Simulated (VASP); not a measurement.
# RbLuS2 (R-3m) in VASP: notebook

RbLuS2 is run at these levels: PBEsol; tasks: single point.

All numbers are computed with VASP 6.6.1; they aren't measurements. Logs are shortened: lines on timing, memory, paths and dates and some standing lists are left out, and cuts for length are marked.

### Step 1. The cell of the first run

It takes space group R-3m (No. 166, trigonal). The conventional cell has a = 4.069 Å, b = 4.069 Å, c = 23.286 Å, α = 90.00°, β = 90.00°, γ = 120.00°. Within 4.6 Å of Rb (site symmetry -3m) lie 6 S at 3.36 Å and 6 Rb at 4.07 Å and 6 Lu at 4.54 Å. Lu (site symmetry -3m) has 6 S at 2.78 Å within 3.7 Å. S (site symmetry 3m) has 3 Lu at 2.78 Å and 3 Rb at 3.36 Å and 3 S at 3.78 Å within 3.8 Å.

### Step 2. Single point, PBEsol (27.83 Å³/atom)

INCAR reads:

```
  PREC = Accurate
  ENCUT = 520
  EDIFF = 1E-7
  ISMEAR = -1
  SIGMA = 0.01
  LREAL = F
  LASPH = T
  NELM = 60
  ALGO = Normal
  ISIF = 2
  LWAVE = F
  LCHARG = F
  GGA = PS
  NBANDS = 31
```

KPOINTS reads:

```
regular mesh
0
Gamma
  9 9 9
```

POSCAR reads:

```
RbLuS2
1.0
    2.0346357566      1.1746975018      7.7619759449
   -2.0346357566      1.1746975018      7.7619759449
    0.0000000000     -2.3493950035      7.7619759449
Rb Lu S
1 1 2
Direct
    0.0000000000      0.0000000000      0.0000000000
    0.5000000000      0.5000000000      0.5000000000
    0.2303000000      0.2303000000      0.2303000000
    0.7697000000      0.7697000000      0.7697000000
```

Potentials or basis: VASP PAW PBE potentials, release 64 (Rb_sv, Lu, S).

Started as:

```bash
cat potpaw_PBE.64/Rb_sv/POTCAR potpaw_PBE.64/Lu/POTCAR potpaw_PBE.64/S/POTCAR > POTCAR
mpirun -np 1 vasp_std > vasp.out
```

OUTCAR:

```text
PREC = Accurate
   ENCUT = 520
   EDIFF = 1E-7
   ISMEAR = -1
   LREAL = F
   LASPH = T
   NELM = 60
   ISIF = 2
   GGA = PS

 ion  position               nearest neighbor table
   1  0.000  0.000  0.000-   4 3.36   3 3.36   4 3.36   4 3.36   3 3.36   3 3.36   2 4.54   2 4.54
                             2 4.54   2 4.54   2 4.54   2 4.54
   2  0.500  0.500  0.500-   3 2.78   4 2.78   3 2.78   3 2.78   4 2.78   4 2.78   1 4.54   1 4.54
                             1 4.54   1 4.54   1 4.54   1 4.54
   3  0.230  0.230  0.230-   2 2.78   2 2.78   2 2.78   1 3.36   1 3.36   1 3.36
   4  0.770  0.770  0.770-   2 2.78   2 2.78   2 2.78   1 3.36   1 3.36   1 3.36

  LATTYP: Found a trigonal (rhomboedric) cell.
 ALAT       =     8.1097427488
 COS(alpha) =     0.8741105940

  Lattice vectors:

 A1 = (   2.0346357566,   1.1746975018,   7.7619759449)
 A2 = (  -2.0346357566,   1.1746975018,   7.7619759449)
 A3 = (   0.0000000000,  -2.3493950035,   7.7619759449)

Analysis of symmetry for initial positions (statically):
=====================================================================
 Subroutine PRICEL returns:
 Original cell was already a primitive cell.

 Routine SETGRP: Setting up the symmetry group for a
 trigonal (rhombohedral) supercell.

 Subroutine GETGRP returns: Found 12 space group operations
 (whereof 12 operations were pure point group operations)
 out of a pool of 12 trial point group operations.

The static configuration has the point symmetry D_3d.

Analysis of symmetry for dynamics (positions and initial velocities):
=====================================================================
 Subroutine PRICEL returns:
 Original cell was already a primitive cell.

 Routine SETGRP: Setting up the symmetry group for a
 trigonal (rhombohedral) supercell.

 Subroutine GETGRP returns: Found 12 space group operations
 (whereof 12 operations were pure point group operations)
 out of a pool of 12 trial point group operations.

The dynamic configuration has the point symmetry D_3d.

 Subroutine INISYM returns: Found 12 space group operations
 (whereof 12 operations are pure point group operations),
 and found     1 'primitive' translations

----------------------------------------------------------------------------------------

                                     Primitive cell

  volume of cell :     111.3105

  direct lattice vectors                    reciprocal lattice vectors
     2.034635757  1.174697502  7.761975945     0.245744231  0.141880498  0.042944391
    -2.034635757  1.174697502  7.761975945    -0.245744231  0.141880498  0.042944391
     0.000000000 -2.349395004  7.761975945     0.000000000 -0.283760996  0.042944391

  length of vectors
     8.109742749  8.109742749  8.109742749     0.286992201  0.286992201  0.286992201

  position of ions in fractional coordinates (direct lattice)
     0.000000000  0.000000000  0.000000000
     0.500000000  0.500000000  0.500000000
     0.230300000  0.230300000  0.230300000
     0.769700000  0.769700000  0.769700000

  ion indices of the primitive-cell ions
   primitive index   ion index
                 1           1
                 2           2
                 3           3
                 4           4

----------------------------------------------------------------------------------------

 KPOINTS: regular mesh

Automatic generation of k-mesh.
 Grid dimensions read from file:
 generate k-points for:    9    9    9

 Generating k-lattice:

  Cartesian coordinates                     Fractional coordinates (reciprocal lattice)
     0.027304915  0.015764500  0.004771599     0.111111111  0.000000000  0.000000000
    -0.027304915  0.015764500  0.004771599     0.000000000  0.111111111  0.000000000
     0.000000000 -0.031529000  0.004771599     0.000000000  0.000000000  0.111111111

  Length of vectors
     0.031888022  0.031888022  0.031888022

  Shift w.r.t. Gamma in fractional coordinates (k-lattice)
     0.000000000  0.000000000  0.000000000

 Subroutine IBZKPT returns following result:
 ===========================================

 Found     85 irreducible k-points:

 Following reciprocal coordinates:
            Coordinates               Weight
  0.000000  0.000000  0.000000      1.000000
  0.111111  0.000000 -0.000000      6.000000
  0.222222  0.000000 -0.000000      6.000000
  0.333333  0.000000 -0.000000      6.000000
  0.444444  0.000000 -0.000000      6.000000
  0.111111  0.111111 -0.000000      6.000000
[... 16 lines left out ...]
 -0.333333  0.333333  0.000000      6.000000
  0.444444  0.444444 -0.000000      6.000000
 [... further k-points ...]
   k-points           NKPTS =     85   k-points in BZ     NKDIM =     85   number of bands    NBANDS=     31
   number of dos      NEDOS =    301   number of ions     NIONS =      4
   total plane-waves  NPLWV = 216000
   dimension x,y,z NGX =    60 NGY =   60 NGZ =   60
   dimension x,y,z NGXF=   120 NGYF=  120 NGZF=  120
   ions per type =               1   1   2
   NGX,Y,Z   is equivalent  to a cutoff of  12.30, 12.30, 12.30 a.u.
   NGXF,Y,Z  is equivalent  to a cutoff of  24.60, 24.60, 24.60 a.u.
 SYSTEM =  unknown system
   PREC   = accura    normal or accurate (medium, high low for compatibility)
   ISTART =      0    job   : 0-new  1-cont  2-samecut
   ICHARG =      2    charge: 1-file 2-atom 10-const
   ISPIN  =      1    spin polarized calculation?
   LNONCOLLINEAR =      F non collinear calculations
   LSORBIT =      F    spin-orbit coupling
   LASPH  =      T    aspherical Exc in radial PAW
   ENCUT  =  520.0 eV  38.22 Ry    6.18 a.u.  15.08 15.08 15.08*2*pi/ulx,y,z
   NELM   =     60;   NELMIN=  2; NELMDL= -5     # of ELM steps
   EDIFF  = 0.1E-06   stopping-criterion for ELM
   LREAL  =      F    real-space projection
   EDIFFG = 0.1E-05   stopping-criterion for IOM
   NSW    =      0    number of steps for IOM
   IBRION =     -1    ionic relax: 0-MD 1-quasi-New 2-CG
   NFREE  =      0    steps in history (QN), initial steepest desc. (CG)
   ISIF   =      2    stress and relaxation
   ISYM   =      2    0-nonsym 1-usesym 2-fastsym
   POTIM  = 0.5000    time-step for ionic-motion
   TEBEG  =    0.0;   TEEND  =   0.0 temperature during run
   PSTRESS=    0.0 pullay stress
   NELECT =      46.0000    total number of electrons
   NUPDOWN=      -1.0000    fix difference up-down
   EMIN   =  10.00;   EMAX   =-10.00  energy-range for DOS
   EFERMI =   0.00;   METHOD = LEGACY
   ISMEAR =    -1;   SIGMA  =   0.01  broadening in eV -4-tet -1-fermi 0-gaus
   EFERMI_NEDOS =   21; number of points for ismear=-14 and -15
   IALGO  =     38    algorithm
   IMIX   =      4    mixing-type and parameters
     AMIX     =   0.40;   BMIX     =  1.00
     AMIX_MAG =   1.60;   BMIX_MAG =  1.00
  volume/ion in A,a.u.               =      27.83       187.79
  Fermi-wavevector in a.u.,A,eV,Ry     =   1.219407  2.304345 20.231230  1.486953
  Thomas-Fermi vector in A             =   2.354660
   LORBIT       =      0    0 simple, 1 ext, 2 COOP (PROOUT), +10 PAW based schemes
   GGA     = PS    functional components
   LHFCALC =     F    Hartree Fock is set to
   AEXX    =    0.0000 exact exchange contribution
   IVDW    =     0    specifies the selected vdW correction
   LEPSILON=     F    determine dielectric tensor
   LRPA    =     F    only Hartree local field effects (RPA)
 non-spin polarized calculation
  energy-cutoff  :      520.00
  volume of cell :      111.31
 maximum number of plane-waves:      3027
   NGX = 31   NGY = 31   NGZ = 31

 number of electron      46.0000000 magnetization

 Free energy of the ion-electron system (eV)
  ---------------------------------------------------
  ext. energy  EPLUGINS =         0.00000000
  ---------------------------------------------------
  free energy    TOTEN  =       -21.97360368 eV

  energy without entropy =      -21.97360368  energy(sigma->0) =      -21.97360368

 E-fermi :   1.5693     XC(G=0):  -9.1460

 val. band max:        1.3118409837   @ k =   0.0000   0.0000   0.0000
 cond. band min:       3.6290779490   @ k =  -0.4444  -0.4444   0.1111
 fundamental gap:      2.3172369653
 Fermi energy:         1.5693421265

 k-point     1 :       0.0000    0.0000    0.0000
  band No.  band energies     occupation
      1     -53.9115      2.00000
      2     -24.6671      2.00000
      3     -24.6053      2.00000
      4     -24.5056      2.00000
      5     -24.5056      2.00000
      6     -10.1323      2.00000
[... 23 lines left out ...]
     30       6.8770      0.00000
     31       7.4721      0.00000

 k-point     2 :       0.1111    0.0000   -0.0000
  band No.  band energies     occupation
      1     -53.9113      2.00000
      2     -24.6617      2.00000
      3     -24.6032      2.00000
      4     -24.5161      2.00000
      5     -24.5079      2.00000
      6     -10.0750      2.00000
[... 23 lines left out ...]
     30       7.3691      0.00000
     31       7.7081      0.00000

 k-point     3 :       0.2222    0.0000   -0.0000
  band No.  band energies     occupation
      1     -53.9107      2.00000
      2     -24.6479      2.00000
      3     -24.5979      2.00000
      4     -24.5423      2.00000
      5     -24.5138      2.00000
      6      -9.9228      2.00000
[... 23 lines left out ...]
     30       7.1680      0.00000
     31       8.0184      0.00000

 k-point     4 :       0.3333    0.0000   -0.0000
  band No.  band energies     occupation
      1     -53.9101      2.00000
      2     -24.6323      2.00000
      3     -24.5922      2.00000
      4     -24.5713      2.00000
      5     -24.5205      2.00000
      6      -9.7989      2.00000
[... 635 lines left out ...]
     30       7.9702      0.00000
     31       8.2012      0.00000

 k-point    23 :      -0.3333    0.3333    0.0000
  band No.  band energies     occupation
      1     -53.9094      2.00000
      2     -24.6139      2.00000
      3     -24.5854      2.00000
      4     -24.5667      2.00000
      5     -24.5663      2.00000
      6      -9.5516      2.00000
[... 23 lines left out ...]
     30       7.8801      0.00000
     31       8.1957      0.00000

 k-point    24 :       0.4444    0.4444   -0.0000
  band No.  band energies     occupation
      1     -53.9097      2.00000
      2     -24.6211      2.00000
      3     -24.5936      2.00000
      4     -24.5859      2.00000
      5     -24.5249      2.00000
      6      -9.7313      2.00000
[... 23 lines left out ...]
     30       7.6196      0.00000
     31       8.0299      0.00000

 [... further k-points ...]

------------------------ aborting loop because EDIFF is reached ----------------------------------------

  FORCE on cell =-STRESS in cart. coord.  units (eV):
  Direction    XX          YY          ZZ          XY          YZ          ZX
  --------------------------------------------------------------------------------------
  -------------------------------------------------------------------------------------
  Total       -3.1737856     -3.1737856     -3.0205316     -0.0000000     -0.0000000      0.0000000
  in kB      -45.6827145    -45.6827145    -43.4768131     -0.0000000     -0.0000000      0.0000000
  external PRESSURE =     -44.9474140 kB  Pullay stress =       0.0000000 kB

 VOLUME and BASIS-vectors are now :
 -----------------------------------------------------------------------------
  energy-cutoff  :      520.00
  volume of cell :      111.31
      direct lattice vectors                 reciprocal lattice vectors
     2.034635757  1.174697502  7.761975945     0.245744231  0.141880498  0.042944391
    -2.034635757  1.174697502  7.761975945    -0.245744231  0.141880498  0.042944391
     0.000000000 -2.349395004  7.761975945     0.000000000 -0.283760996  0.042944391

 POSITION                                       TOTAL-FORCE (eV/Angst)
 -----------------------------------------------------------------------------------
      0.00000      0.00000      0.00000        -0.000000     -0.000000      0.000000
      0.00000      0.00000     11.64296         0.000000     -0.000000     -0.000000
      0.00000      0.00000      5.36275        -0.000000     -0.000000     -0.438592
      0.00000      0.00000     17.92318        -0.000000      0.000000      0.438592
 -----------------------------------------------------------------------------------
    total drift:                               -0.000000      0.000000      0.000000

  FREE ENERGIE OF THE ION-ELECTRON SYSTEM (eV)
  ---------------------------------------------------
  free  energy   TOTEN  =       -21.9736036806 eV

  energy  without entropy=      -21.9736036806  energy(sigma->0) =      -21.97360368
```

It took 21 min on 1 thread of Intel Xeon Platinum 8259CL at 2.50GHz (Skylake/Cascade Lake), shared host; peak memory 0.72 GiB.

Results:

- Free energy: -21.9736 eV
- Pressure: -4.5 GPa
- Largest force: 0.439 eV/Å
- Band gap on the k mesh: 2.32 eV (least direct gap 2.91 eV)

Forces on the atoms (eV/Å):
```
Rb   0.000  0.000  0.000
Lu   0.000  0.000  0.000
S    0.000  0.000 -0.439
S    0.000  0.000  0.439
```

Levels at points of the mesh, in eV from the valence-band top:
| k point | band 19 | band 20 | band 21 | band 22 | band 23 | band 24 | band 25 | band 26 | band 27 | band 28 |
| --- | --- | --- | --- | --- | --- | --- | --- | --- | --- | --- |
| (0.00, 0.00, 0.00) | -1.54 | -1.54 | -0.25 | 0.00 | 0.00 | 2.91 | 3.50 | 3.65 | 3.65 | 5.31 |

Caveat: the cell stands under tension; the PAW data sets were made with another functional, which shifts forces and pressure a little; spin-orbit coupling is left out, which moves the levels of the heavy elements; an odd mesh through Γ misses points on the zone boundary, where band edges can lie.

### Step 3. Single point, PBEsol (27.30 Å³/atom)

This run uses another cell than the first one, of 27.30 Å³/atom.

INCAR reads:

```
SYSTEM = RbLuS2
  PREC = Accurate
  ENCUT = 520
  EDIFF = 1E-6
  ISMEAR = -1
  SIGMA = 0.01
  LREAL = .False.
  LASPH = .True.
  NELM = 60
  ALGO = Normal
  ISIF = 2
  LWAVE = .False.
  LCHARG = .False.
  GGA = PS
  NBANDS = 31
```

KPOINTS reads:

```
regular mesh
0
Gamma
  9 9 9
  0 0 0
```

POSCAR reads:

```
RbLuS2
1.0
    2.0217579701      1.1672625083      7.7128481987
   -2.0217579701      1.1672625083      7.7128481987
    0.0000000000     -2.3345250165      7.7128481987
Rb Lu S
1 1 2
Direct
    0.0000000000      0.0000000000      0.0000000000
    0.5000000000      0.5000000000      0.5000000000
    0.2303000000      0.2303000000      0.2303000000
    0.7697000000      0.7697000000      0.7697000000
```

Potentials or basis: VASP PAW PBE potentials, release 64 (Rb_sv, Lu, S).

Started as:

```bash
cat potpaw_PBE.64/Rb_sv/POTCAR potpaw_PBE.64/Lu/POTCAR potpaw_PBE.64/S/POTCAR > POTCAR
mpirun -np 1 vasp_std > vasp.out
```

It took 18 min on 1 thread of AMD EPYC 7R13 (Zen 3), shared host; peak memory 0.68 GiB.

It converged, with:

- Free energy: -22.0270 eV
- Pressure: -3.7 GPa
- Largest force: 0.358 eV/Å
- Band gap on the k mesh: 2.28 eV (least direct gap 2.97 eV)

Forces in eV/Å, atoms in the order of the input:
```
Rb   0.000  0.000  0.000
Lu   0.000  0.000  0.000
S    0.000  0.000 -0.358
S    0.000  0.000  0.358
```

Stress tensor (GPa, compression positive):
```
-3.82  0.00  0.00
 0.00 -3.82  0.00
 0.00  0.00 -3.58
```

Levels at points of the mesh, in eV from the valence-band top:
| k point | band 20 | band 21 | band 22 | band 23 | band 24 | band 25 | band 26 | band 27 |
| --- | --- | --- | --- | --- | --- | --- | --- | --- |
| (0.00, 0.00, 0.00) | -1.59 | -0.26 | 0.00 | 0.00 | 2.97 | 3.52 | 3.65 | 3.65 |

Caveat: the cell stands under tension; the PAW data sets were made with another functional, which shifts forces and pressure a little; spin-orbit coupling is left out, which moves the levels of the heavy elements; an odd mesh through Γ misses points on the zone boundary, where band edges can lie.
